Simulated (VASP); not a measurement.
# Nb3Sb (Pm-3n) in VASP: single point with r2SCAN

Aim: the single point of Nb3Sb with r2SCAN.

All numbers are computed with VASP 6.6.1; they aren't measurements. Logs are shortened: lines on timing, memory, paths and dates and some standing lists are left out, and cuts for length are marked.

### 1 The cell of the first run

It takes space group Pm-3n (No. 223, cubic). The conventional cell has a = 5.281 Å, b = 5.281 Å, c = 5.281 Å, α = 90.00°, β = 90.00°, γ = 90.00°. Within 3.5 Å of Nb (site symmetry -4m2) lie 10 Nb at 2.64 to 3.23 Å and 4 Sb at 2.95 Å. Within 3.9 Å of Sb (site symmetry m-3) lie 12 Nb at 2.95 Å.

### 2 Single point, r2SCAN

The input, POSCAR:

```
Nb3Sb
1.0
    5.2806535970      0.0000000000      0.0000000000
    0.0000000000      5.2806535970      0.0000000000
    0.0000000000      0.0000000000      5.2806535970
Nb Sb
6 2
Direct
    0.2500000000      0.0000000000      0.5000000000
    0.7500000000      0.0000000000      0.5000000000
    0.0000000000      0.5000000000      0.2500000000
    0.0000000000      0.5000000000      0.7500000000
    0.5000000000      0.7500000000      0.0000000000
    0.5000000000      0.2500000000      0.0000000000
    0.0000000000      0.0000000000      0.0000000000
    0.5000000000      0.5000000000      0.5000000000
```

The input, INCAR.step1:

```
SYSTEM = Nb3Sb
PREC = Accurate
ENCUT = 520
ISMEAR = -1
SIGMA = 0.05
LREAL = .False.
LASPH = .True.
NELM = 100
NBANDS = 54
GGA = PE
ALGO = Normal
EDIFF = 1E-4
LWAVE = .True.
LCHARG = .False.
```

The input, INCAR.step2:

```
SYSTEM = Nb3Sb
PREC = Accurate
ENCUT = 520
EDIFF = 1E-7
ISMEAR = -1
SIGMA = 0.05
LREAL = .False.
LASPH = .True.
NELM = 100
ALGO = Normal
ISIF = 2
LWAVE = .False.
LCHARG = .False.
METAGGA = R2SCAN
LMIXTAU = .True.
NBANDS = 54
ISTART = 1
```

The input, KPOINTS:

```
regular mesh
0
Gamma
  7 7 7
  0 0 0
```

Potentials or basis: VASP PAW PBE potentials, release 64 (Nb_sv, Sb).

Command:

```
> cat potpaw_PBE.64/Nb_sv/POTCAR potpaw_PBE.64/Sb/POTCAR > POTCAR
> cp INCAR.step1 INCAR
> mpirun -np 1 vasp_std > vasp.out
> cp INCAR.step2 INCAR
> mpirun -np 1 vasp_std > vasp.out
```

OUTCAR:

```text
SYSTEM = Nb3Sb
   PREC = Accurate
   ENCUT = 520
   EDIFF = 1E-7
   ISMEAR = -1
   LREAL = .False.
   LASPH = .True.
   NELM = 100
   ISIF = 2
   METAGGA = R2SCAN
   ISTART = 1

 ion  position               nearest neighbor table
   1  0.250  0.000  0.500-   2 2.64   2 2.64   8 2.95   7 2.95   8 2.95   7 2.95
   2  0.750  0.000  0.500-   1 2.64   1 2.64   8 2.95   7 2.95   8 2.95   7 2.95
   3  0.000  0.500  0.250-   4 2.64   4 2.64   8 2.95   7 2.95   7 2.95   8 2.95
   4  0.000  0.500  0.750-   3 2.64   3 2.64   8 2.95   7 2.95   7 2.95   8 2.95
   5  0.500  0.750  0.000-   6 2.64   6 2.64   8 2.95   8 2.95   7 2.95   7 2.95
   6  0.500  0.250  0.000-   5 2.64   5 2.64   8 2.95   8 2.95   7 2.95   7 2.95
   7  0.000  0.000  0.000-   1 2.95   2 2.95   3 2.95   4 2.95   5 2.95   6 2.95   1 2.95   2 2.95
                             3 2.95   4 2.95   5 2.95   6 2.95
   8  0.500  0.500  0.500-   1 2.95   2 2.95   3 2.95   4 2.95   5 2.95   6 2.95   5 2.95   6 2.95
                             1 2.95   2 2.95   3 2.95   4 2.95

  LATTYP: Found a simple cubic cell.
 ALAT       =     5.2806535970

  Lattice vectors:

 A1 = (   5.2806535970,   0.0000000000,   0.0000000000)
 A2 = (   0.0000000000,   5.2806535970,   0.0000000000)
 A3 = (   0.0000000000,   0.0000000000,   5.2806535970)

Analysis of symmetry for initial positions (statically):
=====================================================================
 Subroutine PRICEL returns:
 Original cell was already a primitive cell.

 Routine SETGRP: Setting up the symmetry group for a
 simple cubic supercell.

 Subroutine GETGRP returns: Found 48 space group operations
 (whereof 24 operations were pure point group operations)
 out of a pool of 48 trial point group operations.

The static configuration has the point symmetry T_h .
 The point group associated with its full space group is O_h .

Analysis of symmetry for dynamics (positions and initial velocities):
=====================================================================
 Subroutine PRICEL returns:
 Original cell was already a primitive cell.

 Routine SETGRP: Setting up the symmetry group for a
 simple cubic supercell.

 Subroutine GETGRP returns: Found 48 space group operations
 (whereof 24 operations were pure point group operations)
 out of a pool of 48 trial point group operations.

The dynamic configuration has the point symmetry T_h .
 The point group associated with its full space group is O_h .

 Subroutine INISYM returns: Found 48 space group operations
 (whereof 24 operations are pure point group operations),
 and found     1 'primitive' translations

----------------------------------------------------------------------------------------

                                     Primitive cell

  volume of cell :     147.2526

  direct lattice vectors                    reciprocal lattice vectors
     5.280653597  0.000000000  0.000000000     0.189370498  0.000000000  0.000000000
     0.000000000  5.280653597  0.000000000     0.000000000  0.189370498  0.000000000
     0.000000000  0.000000000  5.280653597     0.000000000  0.000000000  0.189370498

  length of vectors
     5.280653597  5.280653597  5.280653597     0.189370498  0.189370498  0.189370498

  position of ions in fractional coordinates (direct lattice)
     0.250000000  0.000000000  0.500000000
     0.750000000  0.000000000  0.500000000
     0.000000000  0.500000000  0.250000000
     0.000000000  0.500000000  0.750000000
     0.500000000  0.750000000  0.000000000
     0.500000000  0.250000000  0.000000000
     0.000000000  0.000000000  0.000000000
     0.500000000  0.500000000  0.500000000

  ion indices of the primitive-cell ions
   primitive index   ion index
                 1           1
                 2           2
                 3           3
                 4           4
                 5           5
                 6           6
                 7           7
                 8           8

----------------------------------------------------------------------------------------

 KPOINTS: regular mesh

Automatic generation of k-mesh.
 Grid dimensions read from file:
 generate k-points for:    7    7    7

 Generating k-lattice:

  Cartesian coordinates                     Fractional coordinates (reciprocal lattice)
     0.027052928  0.000000000  0.000000000     0.142857143  0.000000000  0.000000000
     0.000000000  0.027052928  0.000000000     0.000000000  0.142857143  0.000000000
     0.000000000  0.000000000  0.027052928     0.000000000  0.000000000  0.142857143

  Length of vectors
     0.027052928  0.027052928  0.027052928

  Shift w.r.t. Gamma in fractional coordinates (k-lattice)
     0.000000000  0.000000000  0.000000000

 Subroutine IBZKPT returns following result:
 ===========================================

 Found     20 irreducible k-points:

 Following reciprocal coordinates:
            Coordinates               Weight
  0.000000  0.000000  0.000000      1.000000
  0.142857  0.000000  0.000000      6.000000
  0.285714  0.000000  0.000000      6.000000
  0.428571  0.000000  0.000000      6.000000
  0.142857  0.142857  0.000000     12.000000
  0.285714  0.142857  0.000000     24.000000
[... 12 lines left out ...]
  0.428571  0.428571  0.285714     24.000000
  0.428571  0.428571  0.428571      8.000000
   k-points           NKPTS =     20   k-points in BZ     NKDIM =     20   number of bands    NBANDS=     54
   number of dos      NEDOS =    301   number of ions     NIONS =      8
   total plane-waves  NPLWV =  64000
   dimension x,y,z NGX =    40 NGY =   40 NGZ =   40
   dimension x,y,z NGXF=    80 NGYF=   80 NGZF=   80
   ions per type =               6   2
   NGX,Y,Z   is equivalent  to a cutoff of  12.59, 12.59, 12.59 a.u.
   NGXF,Y,Z  is equivalent  to a cutoff of  25.19, 25.19, 25.19 a.u.
 SYSTEM =  Nb3Sb
   PREC   = accura    normal or accurate (medium, high low for compatibility)
   ISTART =      1    job   : 0-new  1-cont  2-samecut
   ICHARG =      0    charge: 1-file 2-atom 10-const
   ISPIN  =      1    spin polarized calculation?
   LNONCOLLINEAR =      F non collinear calculations
   LSORBIT =      F    spin-orbit coupling
   LASPH  =      T    aspherical Exc in radial PAW
   ENCUT  =  520.0 eV  38.22 Ry    6.18 a.u.   9.82  9.82  9.82*2*pi/ulx,y,z
   NELM   =    100;   NELMIN=  2; NELMDL=  0     # of ELM steps
   EDIFF  = 0.1E-06   stopping-criterion for ELM
   LREAL  =      F    real-space projection
   EDIFFG = 0.1E-05   stopping-criterion for IOM
   NSW    =      0    number of steps for IOM
   IBRION =     -1    ionic relax: 0-MD 1-quasi-New 2-CG
   NFREE  =      0    steps in history (QN), initial steepest desc. (CG)
   ISIF   =      2    stress and relaxation
   ISYM   =      2    0-nonsym 1-usesym 2-fastsym
   POTIM  = 0.5000    time-step for ionic-motion
   TEBEG  =    0.0;   TEEND  =   0.0 temperature during run
   PSTRESS=    0.0 pullay stress
   NELECT =      88.0000    total number of electrons
   NUPDOWN=      -1.0000    fix difference up-down
   EMIN   =  10.00;   EMAX   =-10.00  energy-range for DOS
   EFERMI =   0.00;   METHOD = LEGACY
   ISMEAR =    -1;   SIGMA  =   0.05  broadening in eV -4-tet -1-fermi 0-gaus
   EFERMI_NEDOS =   21; number of points for ismear=-14 and -15
   IALGO  =     38    algorithm
   IMIX   =      4    mixing-type and parameters
     AMIX     =   0.40;   BMIX     =  1.00
     AMIX_MAG =   1.60;   BMIX_MAG =  1.00
  volume/ion in A,a.u.               =      18.41       124.21
  Fermi-wavevector in a.u.,A,eV,Ry     =   1.378948  2.605835 25.871464  1.901499
  Thomas-Fermi vector in A             =   2.503963
   LORBIT       =      0    0 simple, 1 ext, 2 COOP (PROOUT), +10 PAW based schemes
   METAGGA = R2SCAN    functional components
   LHFCALC =     F    Hartree Fock is set to
   AEXX    =    0.0000 exact exchange contribution
   IVDW    =     0    specifies the selected vdW correction
   LEPSILON=     F    determine dielectric tensor
   LRPA    =     F    only Hartree local field effects (RPA)
 non-spin polarized calculation
  energy-cutoff  :      520.00
  volume of cell :      147.25
 maximum number of plane-waves:      3986
 NGX is ok and might be reduce to    40
   NGX = 19   NGY = 19   NGZ = 19

 number of electron      88.0000018 magnetization

 Free energy of the ion-electron system (eV)
  ---------------------------------------------------
  ext. energy  EPLUGINS =         0.00000000
  ---------------------------------------------------
  free energy    TOTEN  =      -203.34917337 eV

  energy without entropy =     -203.32848069  energy(sigma->0) =     -203.33882703

 E-fermi :  11.7895     XC(G=0): -13.2854

 val. band max:       11.7531366128   @ k =   0.4286   0.4286   0.2857
 cond. band min:      11.8649198690   @ k =   0.4286   0.4286   0.1429
 fundamental gap:      0.1117832562
 Fermi energy:        11.7895217910

 k-point     1 :       0.0000    0.0000    0.0000
  band No.  band energies     occupation
      1     -44.6829      2.00000
      2     -44.5999      2.00000
      3     -44.5999      2.00000
      4     -44.3575      2.00000
      5     -44.3575      2.00000
      6     -44.3575      2.00000
[... 46 lines left out ...]
     53      15.6659      0.00000
     54      15.6761      0.00000

 k-point     2 :       0.1429    0.0000    0.0000
  band No.  band energies     occupation
      1     -44.6762      2.00000
      2     -44.6030      2.00000
      3     -44.5909      2.00000
      4     -44.3710      2.00000
      5     -44.3575      2.00000
      6     -44.3575      2.00000
[... 46 lines left out ...]
     53      15.4502      0.00000
     54      15.5389      0.00000
[... 967 lines left out ...]
     53      14.4910      0.00000
     54      14.5933      0.00000

 k-point    20 :       0.4286    0.4286    0.4286
  band No.  band energies     occupation
      1     -44.5323      2.00000
      2     -44.5214      2.00000
      3     -44.5214      2.00000
      4     -44.4664      2.00000
      5     -44.4664      2.00000
      6     -44.4596      2.00000
[... 46 lines left out ...]
     53      14.5879      0.00000
     54      14.6201      0.00000

------------------------ aborting loop because EDIFF is reached ----------------------------------------

  FORCE on cell =-STRESS in cart. coord.  units (eV):
  Direction    XX          YY          ZZ          XY          YZ          ZX
  --------------------------------------------------------------------------------------
  -------------------------------------------------------------------------------------
  Total       -0.1101320     -0.1101320     -0.1101320      0.0000000      0.0000000     -0.0000000
  in kB       -1.1982878     -1.1982878     -1.1982878      0.0000000      0.0000000     -0.0000000
  external PRESSURE =      -1.1982878 kB  Pullay stress =       0.0000000 kB

 VOLUME and BASIS-vectors are now :
 -----------------------------------------------------------------------------
  energy-cutoff  :      520.00
  volume of cell :      147.25
      direct lattice vectors                 reciprocal lattice vectors
     5.280653597  0.000000000  0.000000000     0.189370498  0.000000000  0.000000000
     0.000000000  5.280653597  0.000000000     0.000000000  0.189370498  0.000000000
     0.000000000  0.000000000  5.280653597     0.000000000  0.000000000  0.189370498

 POSITION                                       TOTAL-FORCE (eV/Angst)
 -----------------------------------------------------------------------------------
      1.32016      0.00000      2.64033        -0.000000      0.000000     -0.000000
      3.96049      0.00000      2.64033         0.000000     -0.000000      0.000000
      0.00000      2.64033      1.32016        -0.000000      0.000000      0.000000
      0.00000      2.64033      3.96049         0.000000     -0.000000      0.000000
      2.64033      3.96049      0.00000         0.000000     -0.000000     -0.000000
      2.64033      1.32016      0.00000        -0.000000     -0.000000      0.000000
      0.00000      0.00000      0.00000        -0.000000     -0.000000      0.000000
      2.64033      2.64033      2.64033        -0.000000     -0.000000      0.000000
 -----------------------------------------------------------------------------------
    total drift:                                0.000000     -0.000000      0.000000

  FREE ENERGIE OF THE ION-ELECTRON SYSTEM (eV)
  ---------------------------------------------------
  free  energy   TOTEN  =      -203.3491733650 eV

  energy  without entropy=     -203.3284806943  energy(sigma->0) =     -203.33882703
```

Wall time 4.5 min (1 thread of Intel Xeon 6975P-C (Granite Rapids), shared host); peak memory 0.32 GiB.

What came out:

```yaml
Free_energy: -203.3492 eV
Pressure: -0.1 GPa
Band_gap_on_the_k_mesh: zero (bands 44 and 45 overlap by 0.31 eV)
```

Caveat: the PAW data sets were made with another functional, which shifts forces and pressure a little; spin-orbit coupling is left out, which moves the levels of the heavy elements.

The gap in the log of VASP goes by the Fermi energy; the results here count the filled bands.